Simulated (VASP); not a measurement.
# A single sheet of SrHBrO in VASP, part 2 of 2

How does a single sheet of SrHBrO behave as a surface?

VASP 6.6.1; PBE with D3(BJ); plane waves and PAW (Br, Sr_sv, H, O).

So far. Step 3 (Going on with the relaxation): The run ended after 5 ionic steps, 0.001 eV below its first step, once the forces on the free atoms met EDIFFG = -0.03. Step 4 (Potential and states of the slab): The vacuum level lies 6.20 eV above the highest filled level at the upper face; both faces agree, as the slab has next to no dipole.

### Step 5. Tunnelling image, filled states within 1 eV

A partial density over this window, at constant height above the top atom, is the Tersoff-Hamann picture of a tunnelling image.

INCAR reads:

```
SYSTEM = SrHBrO
PREC = Normal
ENCUT = 400
EDIFF = 1E-05
NELM = 120
ISMEAR = 0
SIGMA = 0.05
LREAL = .FALSE.
ALGO = Fast
GGA = PE
IVDW = 12
NBANDS = 44
LWAVE = .FALSE.
LCHARG = .FALSE.
ISTART = 1
LPARD = .TRUE.
NBMOD = -2
EINT = -5.129 -4.109
LSEPB = .FALSE.
LSEPK = .FALSE.
```

POSCAR reads:

```
SrHBrO
1.0
    5.9505773880      0.0000000000      0.0000000000
    4.3689443940      4.0400118980      0.0000000000
    0.0000000000      0.0000000000     19.6503130456
Br Sr H O
2 2 2 2
Direct
    0.4524714482      0.4524714482      0.6183925673
    0.3536875148      0.3536875148      0.3816074327
    0.1545868284      0.1545868284      0.5794045954
    0.6515721346      0.6515721346      0.4205954046
    0.8209011017      0.8209011017      0.5431331239
    0.9852578613      0.9852578613      0.4568668761
    0.7336129908      0.7336129908      0.5363881284
    0.0725459722      0.0725459722      0.4636118716
```

KPOINTS reads:

```
Automatic mesh
0
Gamma
6 6 1
0 0 0
```

Potentials, in the order of the species: Br, Sr_sv, H and O (PBE family, release 64).

The WAVECAR or CHGCAR of an earlier step is read.

The run is started by

```
mpirun -np 4 vasp_std
```

It took 3 s on 4 MPI ranks of Intel Xeon Platinum 8488C (Sapphire Rapids), shared host; 7.1 s of CPU time.

Local density of states in the window along a and b. Constant height, 2.5 Å above the top atom.

Values in units of 1e-3 e/Å³, 12 rows by 16 columns, each cell a mean:
```
0.5 0.5 0.4 0.4 0.3 0.2 0.1 0.1 0.1 0.2 0.2 0.3 0.4 0.4 0.5 0.5
0.6 0.7 0.7 0.7 0.6 0.5 0.3 0.2 0.1 0.1 0.1 0.1 0.2 0.3 0.3 0.5
0.6 0.8 1.1 1.2 1.1 0.9 0.7 0.5 0.3 0.2 0.1 0.1 0.1 0.2 0.2 0.4
0.5 0.9 1.3 1.6 1.8 1.7 1.4 1.0 0.6 0.4 0.2 0.1 0.1 0.1 0.2 0.3
0.4 0.7 1.2 1.8 2.3 2.5 2.3 1.9 1.3 0.8 0.5 0.2 0.1 0.1 0.1 0.2
0.3 0.5 0.9 1.5 2.2 2.8 3.1 2.8 2.2 1.5 0.9 0.5 0.3 0.1 0.1 0.1
0.2 0.3 0.5 1.0 1.6 2.4 3.0 3.3 3.0 2.3 1.6 1.0 0.5 0.3 0.2 0.1
0.1 0.2 0.3 0.5 0.9 1.5 2.2 2.8 3.0 2.7 2.1 1.5 0.9 0.5 0.3 0.2
0.1 0.1 0.1 0.2 0.5 0.8 1.3 1.8 2.3 2.4 2.2 1.7 1.2 0.7 0.4 0.2
0.2 0.1 0.1 0.1 0.2 0.4 0.6 0.9 1.3 1.6 1.7 1.5 1.2 0.9 0.6 0.4
0.3 0.2 0.1 0.1 0.1 0.2 0.3 0.4 0.6 0.8 1.0 1.1 1.0 0.8 0.6 0.4
0.4 0.3 0.2 0.2 0.1 0.1 0.1 0.2 0.3 0.4 0.5 0.6 0.6 0.6 0.6 0.5
```
Columns: along a (fractional) from 0 to 0.983; rows upwards: along b (fractional) from 0 to 0.983.

Partial charge density in the ca plane at fractional y = 0.073, with atoms of O within 0.2 Å of it. It is the smooth field of the valence electrons, not physical close to the nuclei.

Ten even steps from '0' (0.0 Å⁻³) to '9' (1.1 Å⁻³), each cell a mean:
```
00000000000000000000000000000000000000000000
00000000000000000000000000000000000000000000
00000000000000000000000000000000000000000000
00000000000000000000000000000000000000000000
00000000000000000000000000000000000000000000
00000000000000000111000000000000000000000000
00000000000000001121100000000000000000000000
00000000000000001121100000000000000000000000
00000000000000000111000000000000000000000000
00000000000000000000000000000000000000000000
00000000000000000000000000000000000000000000
00000000000000000000000000000000000000000000
00000000000000000000000000000000000000000000
00000000000000000000033210000000000000000000
00000000000000000000169830000000000000000000
00000000000000000000034420000000000000000000
```
Columns run along c (16.0 Å, from fractional 0.05 to 0.87 of the cell), rows up along a (6.0 Å). Atoms in or near the plane, at fractional coordinates: O at (0.46, 0.07).

Shared out to the nearest atoms, the partial charge density (by size) has 74 % on Br; its largest share on one atom is 37 % (Br2), and it takes 3 of the 8 atoms to pass 80 %.

Between its 5th and 95th percentile the partial density varies by a factor of 23, which sets the contrast of the image.

### Step 6. Tunnelling image, empty states within 1 eV

INCAR: that of step 5 with these lines changed.

```diff
@@ -17,3 +17,3 @@
 NBMOD = -2
-EINT = -5.129 -4.109
+EINT = -0.048 0.972
 LSEPB = .FALSE.
```

POSCAR is that of step 5.

KPOINTS is that of step 5.

The WAVECAR or CHGCAR of an earlier step is read.

The run is started by

```
mpirun -np 4 vasp_std
```

Run time: 3.6 s. Hardware: 4 MPI ranks.

Local density of states in the window along a and b. Constant height, 2.5 Å above the top atom.

Ten even steps from '0' (1.34 × 1e-3 e/Å³) to '9' (3.35 × 1e-3 e/Å³), each cell a mean:
```
233456788999887655432211000011
122345677888887765543221100001
111234456778888776554322111000
001122345667788777655433211100
000111233456677777765543322111
100001112344566777776654433211
110000011223455677777665543322
221100000112334566777766654433
322110000001123455677777665544
433211000000012334566777776655
554322100000001123456677777766
765443211000000012345667788877
876654322100000001234566788888
888765543210000000123445678888
999887654321100000012234567889
999998765432210000001223456789
999999887654321100000112345678
899999988765432110000011234567
788999999876543221100001123456
567899999987654332110000112334
456789999998765443211100011223
345678899998876544321110001112
```
Columns: along a (fractional) from 0 to 0.983; rows upwards: along b (fractional) from 0 to 0.983.

Partial charge density in the ca plane at fractional y = 0.073, with atoms of O within 0.2 Å of it. It is the smooth field of the valence electrons, not physical close to the nuclei.

Ten steps, logarithmic in the rise over the least value, from '0' (-0.37 × 1e-2 Å⁻³) to '9' (3.47 × 1e-2 Å⁻³), each cell a mean:
```
55555555555666666666556655666666666666555555
55555555555566666666666556666666666665555555
55555555555566666666666666666655566665555555
55555555555556665556666666666655555555555555
55555555555555555555666666666655555655555555
55555555555555555555566666666665666665555555
55555555555555555555556666666666666666555555
55555555555566655555555555555666666666555555
55555555555666665555555555555566777666655555
55555555555666666655555566555567777766655555
55555555555666676666555566643436787776655555
55555555555666777766555566617845787776655555
55555555555666777766555556608964787776655555
55555555555666777766567655635735777766655555
55555555555666677766579965554446777766655555
55555555555666667666579965555566677666555555
```
Columns run along c (16.0 Å, from fractional 0.05 to 0.87 of the cell), rows up along a (6.0 Å). Atoms in or near the plane, at fractional coordinates: O at (0.46, 0.07).

Shared out to the nearest atoms, the partial charge density (by size) has 40 % on Sr; its largest share on one atom is 20 % (Sr3), and it takes 5 of the 8 atoms to pass 80 %.

Between its 5th and 95th percentile the partial density varies by a factor of 2.2, which sets the contrast of the image.

### Step 7. Derived quantities

This step: slab, PBE + D3(BJ); plane waves and PAW (VASP 6.6.1).

No new run; the numbers come from the runs before.

This step gave:

```yaml
ionisation_potential_at_the_upper_face: 6.195 eV
```

### Step 8. Slab, other settings

This step: PBE with D3(BJ); plane waves and PAW (Br, Sr_sv, H, O) (VASP 6.6.1).

The run is repeated with some settings moved, to see what they change.

INCAR reads:

```
SYSTEM = SrHBrO
PREC = Normal
ENCUT = 400
EDIFF = 1E-06
NELM = 120
ISMEAR = 0
SIGMA = 0.05
LREAL = .FALSE.
ALGO = Fast
GGA = PE
IVDW = 12
NBANDS = 32
LORBIT = 11
LWAVE = .FALSE.
LCHARG = .FALSE.
KPAR = 4
IDIPOL = 3
LDIPOL = .TRUE.
DIPOL = 0.5 0.5 0.5
LVHAR = .TRUE.
LVACPOTAV = .TRUE.
NELECT = 47.5
```

POSCAR is that of step 6.

KPOINTS is that of step 6.

The run is started by

```
mpirun -np 4 vasp_std
```

It took 4.8 s on 4 MPI ranks.

The run ended with an error.

VASP's message: “LDIPOL = .TRUE. must be selected only for cubic supercells, since the quadrupole corrections are currently only implemented for this”. No number of this run is used.

Settings moved from the usual: NELECT = 47.5.

NELECT differs from the neutral count, so the cell is charged against a uniform background: another system, not a numerical setting.

### Step 9. Summary of results

| Property | Result |
| --- | --- |
| ionisation potential of the clean slab | 6.20 eV |

The ionisation potential is 6.20 eV at both faces. The atoms hardly moved within the symmetry of the start. Semilocal band edges put the ionisation potential too low and the gap too small. The cell in the plane was kept as given and was not relaxed here. The slab has a gap, so the level below the vacuum is counted from the highest filled level.

[Lines on the potential files, build, host, timing and source positions are cut from VASP's logs without a mark.]

[Logs are printed without paths, hosts, clocks, repeated set-up lines and the standing remarks that a program may print on its own settings, such as how far it seeks lower states.]

[Hosts, paths, dates, database ids (printed as entryN), source tags and the programs' standing remarks are cut or masked in the printed files.]

[Runs that stopped without an error message from VASP are left out.]

[In band tables of VASP the shares of atoms and orbitals are scaled to a sum of 1 inside the atoms' spheres.]
